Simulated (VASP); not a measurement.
HfAu2:

```
Hf Au
1.0
    -1.77286    1.77286    4.35630
     1.77286   -1.77286    4.35630
     1.77286    1.77286   -4.35630
Hf Au
1 2
Direct
  0.00000 0.00000 0.00000
  0.66735 0.66735 0.00000
  0.33265 0.33265 0.00000
```

The cell comes from a database or a generator and needn't be the stable form of this composition.

- Program: VASP 6.6.1
- Task: relaxation of cell and atoms
- Functional: PBE
- Potentials or basis: VASP PAW PBE potentials, release 64 (Hf_pv, Au)
- Cutoff: 600 eV
- k mesh: 6 × 6 × 6
- Occupations: gaussian, width 0.1 eV
- Spin: no spin polarisation

At the start: pressure 3.5 GPa; volume 18.26 Å³/atom.

Q: How do energy, volume and symmetry change on relaxing?

A: Over 3 steps the energy falls by 4.3 meV/atom and the volume is 18.65 Å³/atom (+2.2 %); space group I4/mmm (No. 139, to 0.05 Å).

Step by step:
| step | energy change (eV) | largest force (eV/Å) | pressure (GPa) | volume (Å³) |
| --- | --- | --- | --- | --- |
| 1 | 0.0000 | 0.0122 | 3.52 | 54.77 |
| 2 | 0.0220 | 0.0657 | -5.20 | 58.01 |
| 3 | -0.0128 | 0.0329 | -0.04 | 55.96 |

Final structure:
```
Hf Au
1.0
    -1.78515    1.78515    4.39027
     1.78515   -1.78515    4.39027
     1.78515    1.78515   -4.39027
Hf Au
1 2
Direct
  0.00000 0.00000 0.00000
  0.66732 0.66732 0.00000
  0.33268 0.33268 0.00000
```

Caveat: the k mesh is coarse (spacing up to 0.42 Å⁻¹), so the values aren't converged.

Time and hardware: the PBE cell relaxation behind this (3 atoms in its input) took 3.9 min on one MPI rank of Intel Xeon Platinum 8375C (Ice Lake). The command was `mpirun -np 1 vasp_std > vasp.out`. The host was shared, so the time is rough.
